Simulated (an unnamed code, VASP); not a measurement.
# Cross-check of BaS between VASP and the unnamed code, part 2 of 2

Aim: how closely do two programs agree when they are given the same cell, functional and k mesh? The cell is taken from a series of VASP runs on this material, whose earlier steps may have relaxed, scaled or displaced it; both programs get it as it stands.

VASP 6.6.1 and the unnamed code.

So far. Step 2 (VASP: band structure, HSE06): The k-mesh is coarse for exact exchange; levels may shift by about 0.1 eV on a finer one. Harder data sets than Ba_sv exist (the GW ones), and pressures, volumes and forces can shift noticeably with them.

## 3. The unnamed code: band structure, HSE06

Level of this step: the unnamed code beside VASP: Kohn-Sham DFT, plane waves, HSE06 (unnamed code).

The unnamed code runs on its default PAW (the set named soft_2) files.

The same cell, functional, mesh and smearing now go to the unnamed code, which takes its cutoff from its data sets.

Input file input.yaml:

```yaml
crystal:
  lattice:
    - [0.0, 3.19375, 3.19375]
    - [3.19375, 0.0, 3.19375]
    - [3.19375, 3.19375, 0.0]
  atoms:
    - { symbol: Ba, position: [0.0, 0.0, 0.0] }
    - { symbol: S, position: [0.5, 0.5, 0.5] }
hamiltonian:
  xc: { exchange: pbe, correlation: pbe, exx: { coeff: 0.25, omega: 0.2 } }
  pseudopotentials: { kind: paw }
kpoints:
  mp_grid: { grid: [4, 4, 4] }
  band_path:
    path:
      - [0.0, 0.0, 0.0]
      - [0.5, 0.0, 0.5]
      - [0.5, 0.22222, 0.72222]
      - [0.40278, 0.34722, 0.75]
      - [0.125, 0.125, 0.25]
      - [0.27778, 0.27778, 0.27778]
      - [0.55556, 0.38889, 0.55556]
      - [0.58333, 0.25, 0.66667]
      - [0.5, 0.30556, 0.69444]
      - [0.48611, 0.48611, 0.52778]
      - [0.625, 0.25, 0.625]
      - [0.5, 0.0, 0.5]
    npoints: 1
scf:
  occupations: { method: gaussian, width: 0.03 }
  n_extra_bands: 7
output:
  forces: true
  stress: true
  eigenvalues: true
```

Command:

```console
$ dft run input.yaml --threads 4 --pin off --max-ram 9216MiB --backend cpu --events-out ev --progress --plain --runs-dir out
```

Numbers of over 12 decimals in the logs are rounded to 6 here.

Log:

```text
Warning: output.stress: scf.convergence.dr2_threshold = 1e-7 eV (the SCF's general default) is looser than the 2e-10 eV advised for a printed stress (1e-10 eV for each atom of the cell: 2). What an SCF threshold leaves in a stress goes as its square root, and in the free energy as the threshold itself, and one threshold admits the most on a small cell: [figures from the program's tests cut] Set scf.convergence.dr2_threshold to 2e-10 eV or tighter. The threshold is an SCF's pass mark: one that does not reach it within its budget of iterations ends unconverged, or closes short of it on a stop that the run arms, and scf.convergence.dr2_threshold's page says what that costs each kind of run
Warning: output.stress: scf.exx.energy_threshold = 1e-6 eV is looser than the 2e-8 eV advised for a stress under a hybrid functional (1e-8 eV for each atom of the cell: 2). Every SCF of the exchange loop can meet its threshold on dr2 while the loop round them stops early: no threshold on dr2 bounds what that leaves in the stress. Set scf.exx.energy_threshold to 2e-8 eV or tighter. The threshold is the loop's pass mark: a loop that does not reach it within its budget of cycles ends unconverged, and scf.exx.energy_threshold's page has the law
scf.n_extra_bands = 7 over 8 filled bands (N_el = 16.0): the run solves 15 bands
Engine: dft, aarch64-unknown-linux-gnu
Pseudopotentials: kind: paw
Pseudopotential: Ba, paw, valence charge 10, recommended cutoff 420 eV (normal), Ba.paw
Pseudopotential: S, paw, valence charge 6, recommended cutoff 420 eV (normal), S.paw
Functional definition: unnamed
  parameter a_1 = 0.25
  parameter omega_1 = 0.2/angstrom
  exchange = pbe_x + (-a_1)*pbe_x_sr(omega_1) + a_1*exact_x_sr(omega_1)
  correlation = pbe_c
Crystal: 2 atoms, lattice volume = 65.153 Å³
Basis set: ecut = 420 eV, 1243 PW (Γ), exchange–correlation on 64×64×64 points (8 copies of the dense FFT grid, shifted against one another)
Bands: 15, of which v1, the nominal top of the filled ones, is band 8 counted from 1 (7 counted from 0)
Symmetry: 48 space group operations
Space group: Fm-3m (ITA 225), of the structure as read, at distance tolerance 4.0e-5 Å
k-points: 8 of 64
Non-local potential: Ba, projectors of the file, l = 0: 3, l = 1: 2, l = 2: 2, l = 3: 2
Non-local potential: S, projectors of the file, l = 0: 2, l = 1: 2, l = 2: 2
PAW form: soft (Blöchl's): semilocal exchange-correlation on the pseudo side does not see the compensation charge
PAW frozen core: Ba, regenerated for the run's functional, and the local potential with it (the file was generated under x = pbe(κ = 0.804, μ = 0.219515), c = pbe(β = 0.066725))
PAW frozen core: S, regenerated for the run's functional, and the local potential with it (the file was generated under x = pbe(κ = 0.804, μ = 0.219515), c = pbe(β = 0.066725))
PAW one-centre angular grid: Ba, 194 points (default); XC on 64 Gauss nodes
PAW one-centre angular grid: S, 110 points (default); XC on 64 Gauss nodes
Initial density: superposition of atomic densities (neutral atoms: chi_scale 0, normalization atom), corrected by the library's trained network
Initial wavefunctions: pseudopotential atomic-orbital guess
Functional: x = pbe(κ = 0.804, μ = 0.219515), c = pbe(β = 0.066725), warm-up for x = pbe(κ = 0.804, μ = 0.219515) + 0.25 (exact − pbe) at short range (hse, ω = 0.2 Å⁻¹), c = pbe(β = 0.066725)
SCF iter   1: F=—  HF=-6855.855143 eV  |F-HF|=—  |Δ(HF+E_count)|=         —  Δρ=1.15e-3  dr2=1.70e-3  ethr=1.77e-3  ⟨swp⟩=14.4  Hψ=798  notcnv=0
preconditioner: auto → none  [insulator: Δε(μ)=2.167 eV  Ē_g=13.040 eV  σ=0.030 eV  W_gap=1.00  n_scr=14 (ndim 8)  ℏωp=17.2 eV  f_vac=0.000  D(μ)=0.00/eV (n_scr^D=0)]
SCF iter   2: F=-6855.855015 eV  HF=-6855.855141 eV  |F-HF|=1.26e-4  |Δ(HF+E_count)|=   1.85e-6  Δρ=4.34e-4  dr2=1.81e-4  ethr=1.06e-5  ⟨swp⟩=5.9  Hψ=412  notcnv=0  defer=6
SCF 1 stopped early in 2 iterations: F = -6855.855015 eV  dr2 = 1.81e-4
  greatest PAW one-centre occupation: 0.955 electrons in one spin orbital (limit 2), on the Ba atom at site 0 (counted from 0), in its partial waves of l = 0
Initial density: handed on by an earlier stage of this run
Initial wavefunctions: those handed on with the density
Functional: x = pbe(κ = 0.804, μ = 0.219515) + 0.25 (exact − pbe) at short range (hse, ω = 0.2 Å⁻¹), c = pbe(β = 0.066725)
Exchange kernel: α = 0.2500, screened, ω = 0.2000 Å⁻¹, Wigner–Seitz truncation, v(0) = 1119.4190 eV·Å³, q-mesh 4×4×4, nearest image of the exchange supercell L = 18.07 Å, pair-density grid 18×18×18, without the augmentation charges, whose exchange is taken in its separable form by FFT convolution over the k-point mesh (sized by the pseudopotential files, 25×25×25 at the most), smooth part of the exact exchange by density-matrix convolution
Frozen-core exchange: fock
SCF iter   1: F=—  HF=-6861.473166 eV  |F-HF|=—  |Δ(HF+E_count)|=         —  Δρ=2.93e-3  dr2=1.15e-2  ethr=1.13e-5  ⟨swp⟩=9.5  Hψ=663  notcnv=0
preconditioner: auto → none  [insulator: Δε(μ)=3.181 eV  Ē_g=14.826 eV  σ=0.030 eV  W_gap=1.00  n_scr=14 (ndim 8)  ℏωp=17.2 eV  f_vac=0.000  D(μ)=0.00/eV (n_scr^D=0)]
SCF iter   2: F=—  HF=-6861.469384 eV  |F-HF|=—  |Δ(HF+E_count)|=   3.78e-3  Δρ=1.35e-3  dr2=1.23e-3  ethr=1.13e-5  ⟨swp⟩=4.1  Hψ=405  notcnv=0
SCF iter   3: F=—  HF=-6861.471991 eV  |F-HF|=—  |Δ(HF+E_count)|=   2.61e-3  Δρ=7.29e-4  dr2=3.41e-4  ethr=6.02e-6  ⟨swp⟩=5.0  Hψ=318  notcnv=0  defer=4
SCF iter   4: F=—  HF=-6861.471922 eV  |F-HF|=—  |Δ(HF+E_count)|=   6.90e-5  Δρ=2.86e-4  dr2=6.11e-5  ethr=2.05e-6  ⟨swp⟩=3.0  Hψ=205  notcnv=0
iter 5 solved again at ethr=2.50e-9 eV; its pass at ethr=3.00e-7 eV (dr2=3.99e-7 eV) is discarded
SCF iter   5: F=—  HF=-6861.471920 eV  |F-HF|=—  |Δ(HF+E_count)|=   1.53e-6  Δρ=2.88e-5  dr2=9.70e-6  ethr=2.50e-9  ⟨swp⟩=5.0  Hψ=641  notcnv=0
eigensolver tolerance schedule calibrated: the retry pair's looser diagonalisation under-reported the residual by θ = 0.26 (0.13/decade); ethr = c·dr2/N_el runs at the constant in force after the calibration composes with the one it found (an armed cap, an earlier calibration), c = 6.3e-2
SCF iter   6: F=—  HF=-6861.471976 eV  |F-HF|=—  |Δ(HF+E_count)|=   5.57e-5  Δρ=8.39e-5  dr2=1.01e-5  ethr=2.13e-9  ⟨swp⟩=6.0  Hψ=427  notcnv=0  defer=3
SCF iter   7: F=-6861.471972 eV  HF=-6861.471972 eV  |F-HF|=7.11e-9  |Δ(HF+E_count)|=   3.18e-6  Δρ=1.05e-5  dr2=4.54e-7  ethr=2.13e-9  ⟨swp⟩=5.2  Hψ=279  notcnv=0
SCF 2 stopped early in 7 iterations: F = -6861.471972 eV  dr2 = 4.54e-7
  greatest PAW one-centre occupation: 0.956 electrons in one spin orbital (limit 2), on the Ba atom at site 0 (counted from 0), in its partial waves of l = 0
hybrid outer 1: dexx = +3.088e-3 eV, tail = 3.98e-6 eV
Exchange kernel: α = 0.2500, screened, ω = 0.2000 Å⁻¹, Wigner–Seitz truncation, v(0) = 1119.4190 eV·Å³, q-mesh 4×4×4, nearest image of the exchange supercell L = 18.07 Å, pair-density grid 18×18×18, without the augmentation charges, whose exchange is taken in its separable form by FFT convolution over the k-point mesh (sized by the pseudopotential files, 25×25×25 at the most), smooth part of the exact exchange by density-matrix convolution
Frozen-core exchange: fock
SCF iter   1: F=—  HF=-6861.471953 eV  |F-HF|=—  |Δ(HF+E_count)|=         —  Δρ=1.87e-5  dr2=1.51e-7  ethr=1.24e-7  ⟨swp⟩=7.4  Hψ=394  notcnv=0
preconditioner: auto → none  [insulator: Δε(μ)=3.134 eV  Ē_g=14.817 eV  σ=0.030 eV  W_gap=1.00  n_scr=14 (ndim 8)  ℏωp=17.2 eV  f_vac=0.000  D(μ)=0.00/eV (n_scr^D=0)]
SCF iter   2: F=—  HF=-6861.471953 eV  |F-HF|=—  |Δ(HF+E_count)|=   2.57e-8  Δρ=7.85e-6  dr2=2.29e-8  ethr=5.64e-10  ⟨swp⟩=4.2  Hψ=268  notcnv=0
SCF iter   3: F=-6861.471953 eV  HF=-6861.471953 eV  |F-HF|=1.35e-9  |Δ(HF+E_count)|=   4.49e-8  Δρ=1.42e-6  dr2=1.86e-9  ethr=5.79e-11  ⟨swp⟩=5.2  Hψ=354  notcnv=0  defer=3
SCF 3 converged in 3 iterations: F = -6861.471953 eV  dr2 = 1.86e-9
  Residual-converged pass: ⟨swp⟩=3.1  Hψ=219  notcnv=0  max |occ|·‖R‖ = 2.2e-6 eV (tolerance 2.4e-6 eV)  dr2=1.85e-9  dr2_onsite=1.39e-10  max |Δocc| = 0.0e0
hybrid outer 2: dexx = +6.704e-8 eV, tail = 5.41e-9 eV, Δε = 5.98e-4 eV (about 2.35e-5 eV left of the loop's levels)
NSCF: frozen V_eff on 12 k-points
hybrid SCF converged: 2 outer / 10 inner (+2 warm-up), last move |dexx| = 6.70e-8 eV, tail = 5.41e-9 eV
Stability not checked: this state was not tested for a lower state beside it, because the functional holds exact exchange (a hybrid, or Hartree-Fock), whose exchange loop this test does not read (fock_operator; see scf.lower_state_search)
Free energy (F): -6861.471953 eV
Frozen-core exchange: fock
Harris-Foulkes:  -6861.471953 eV  (|F-HF|=1.35e-9)
Internal energy: -6861.471953 eV  (E = F + TS)
E sigma→0 (E₀):  -6861.471953 eV
Fermi energy:    6.699839 eV
--- Per-component energies (eV) ---
  E_band       = -71.654981
  E_kinetic    = 276.326389
  E_local      = -401.195539  (includes V_loc(G=0)·N_el)
  E_nonlocal   = 84.725396
  E_hartree    = 127.418155
  E_xc         = -214.109899
  E_vxc        = -180.662038  (∫ρ·V_xc dr)
  E_exx        = -30.606642  (= α·E_x^exact, valence–valence)
  E_paw        = -5853.550633  (= ΣΔE_a)
  E_vpaw       = -44.471895  (= ΣTr[D̂ρ^β])
  E_aug_tail   = -0.000000  (compensation charges beyond the density's cutoff)
  E_ewald      = -850.237565
  E_core_change = -0.241615  (= ΣΔE_core)
  E_smearing   = -0.000000  (= −TS)
  E_closure    = 0.000000  (closes the sum)
  Σ components = -6861.471953   (vs F -6861.471953, Δ=-9.09e-13)
--- Forces (eV/Å), atoms counted from 1 ---
  atom   1  Ba    -0.00000000    -0.00000000     0.00000000
  atom   2  S      0.00000000    -0.00000000    -0.00000000
  max |Σ_I F_I| component: 2.56e-30 eV/Å
--- Stress (GPa, compression-positive) ---
        0.458808      -0.000000      -0.000000
       -0.000000       0.458808       0.000000
        0.000000       0.000000       0.458808
  P = ⅓ Tr σ = 0.4588 GPa (4.588 kbar)
--- Band table (eV; the first three rows and the last of 8) ---
  k-point 0: bands = [... 4 lower, -6.2391, 5.1332, 5.1332, 5.1332, 9.8215, 10.1638, 10.1638, 10.1638, ... 3 higher]
  k-point 1: bands = [... 4 lower, -5.2020, 3.9766, 4.5189, 4.5189, 10.3047, 11.0692, 11.0692, 11.6723, ... 3 higher]
  k-point 2: bands = [... 4 lower, -4.6788, 3.1351, 4.0426, 4.0426, 11.7212, 11.9485, 12.8067, 12.8067, ... 3 higher]
  k-point 7: bands = [... 4 lower, -5.3773, 3.9856, 4.6613, 4.6613, 10.4993, 10.4993, 12.7368, 13.2707, ... 3 higher]
```

The job ended after 20 s (4 threads of Arm Neoverse V1, shared host; peak memory 0.76 GiB; 70 s of CPU time).

Reading the cycles: dr2 is the Hartree energy of the density residual (eV), the measure of convergence; HF is the Harris–Foulkes estimate of the energy, which meets the free energy F at convergence.

## 4. Comparison

Known differences besides the potentials themselves: exact exchange at q = 0 is treated differently, which shows on coarse meshes; VASP keeps PBE cores, the unnamed code makes them for the functional; the cutoff is 420 eV in the unnamed code and 350 eV in VASP; VASP takes a coarser grid for exact exchange (PRECFOCK = Fast). Total energies have different zeros and are not compared.

Both answers:

```
                     quantity  unnamed  VASP  difference
gap over the path points (eV)   3.133  3.038      +0.095
```

Levels at points of the path, from each program's valence-band top (eV; 3 filled, then empty):

```
k (reciprocal lattice)                           unnamed                              VASP
     0.000 0.000 0.000     0.00 0.00 0.00 4.69 5.03 5.03     0.00 0.00 0.00 4.60 4.94 4.94
     0.500 0.000 0.500  -0.53 -0.13 -0.13 3.13 7.21 7.30  -0.59 -0.16 -0.16 3.04 7.12 7.22
     0.500 0.222 0.722  -1.12 -0.49 -0.44 4.96 5.79 7.58  -1.18 -0.56 -0.50 4.93 5.78 7.51
     0.403 0.347 0.750  -0.98 -0.57 -0.53 4.39 6.89 7.87  -1.04 -0.62 -0.59 4.34 6.91 7.80
     0.125 0.125 0.250  -0.94 -0.56 -0.16 4.94 5.42 5.63  -0.98 -0.60 -0.18 4.90 5.34 5.54
     0.278 0.278 0.278  -1.32 -0.70 -0.70 5.26 6.13 6.13  -1.37 -0.75 -0.75 5.24 6.09 6.09
     0.556 0.389 0.556  -1.68 -0.96 -0.88 5.81 6.55 7.60  -1.75 -1.03 -0.94 5.79 6.53 7.56
     0.583 0.250 0.667  -1.01 -0.55 -0.52 4.46 6.69 7.82  -1.07 -0.60 -0.59 4.41 6.70 7.74
     0.500 0.306 0.694  -1.22 -0.58 -0.54 5.44 5.50 7.76  -1.28 -0.64 -0.60 5.42 5.48 7.70
     0.486 0.486 0.528  -1.98 -1.08 -1.08 6.52 6.78 7.66  -2.05 -1.15 -1.14 6.59 6.70 7.57
```

Among the levels compared at these points, filled levels agree within 76 meV and empty ones within 95 meV.

## 5. What came out

| Property | Result |
| --- | --- |
| difference in gap over the path points (band structure, HSE06) | 0.095 eV |

The difference in gap over the path points is 0.095 eV (band structure, HSE06), beyond the 0.08 eV picked in this series as the mark of a large difference. How closely two codes agree says nothing of how well the functional describes the real material.

[Lines on the potential files, build, host, timing and source positions are cut from VASP's logs without a mark.]

[Logs are printed without paths, hosts, clocks, repeated set-up lines and the standing remarks that a program may print on its own settings, such as how far it seeks lower states.]

[Hosts, paths, dates, database ids (printed as entryN), source tags and the programs' standing remarks are cut or masked in the printed files.]
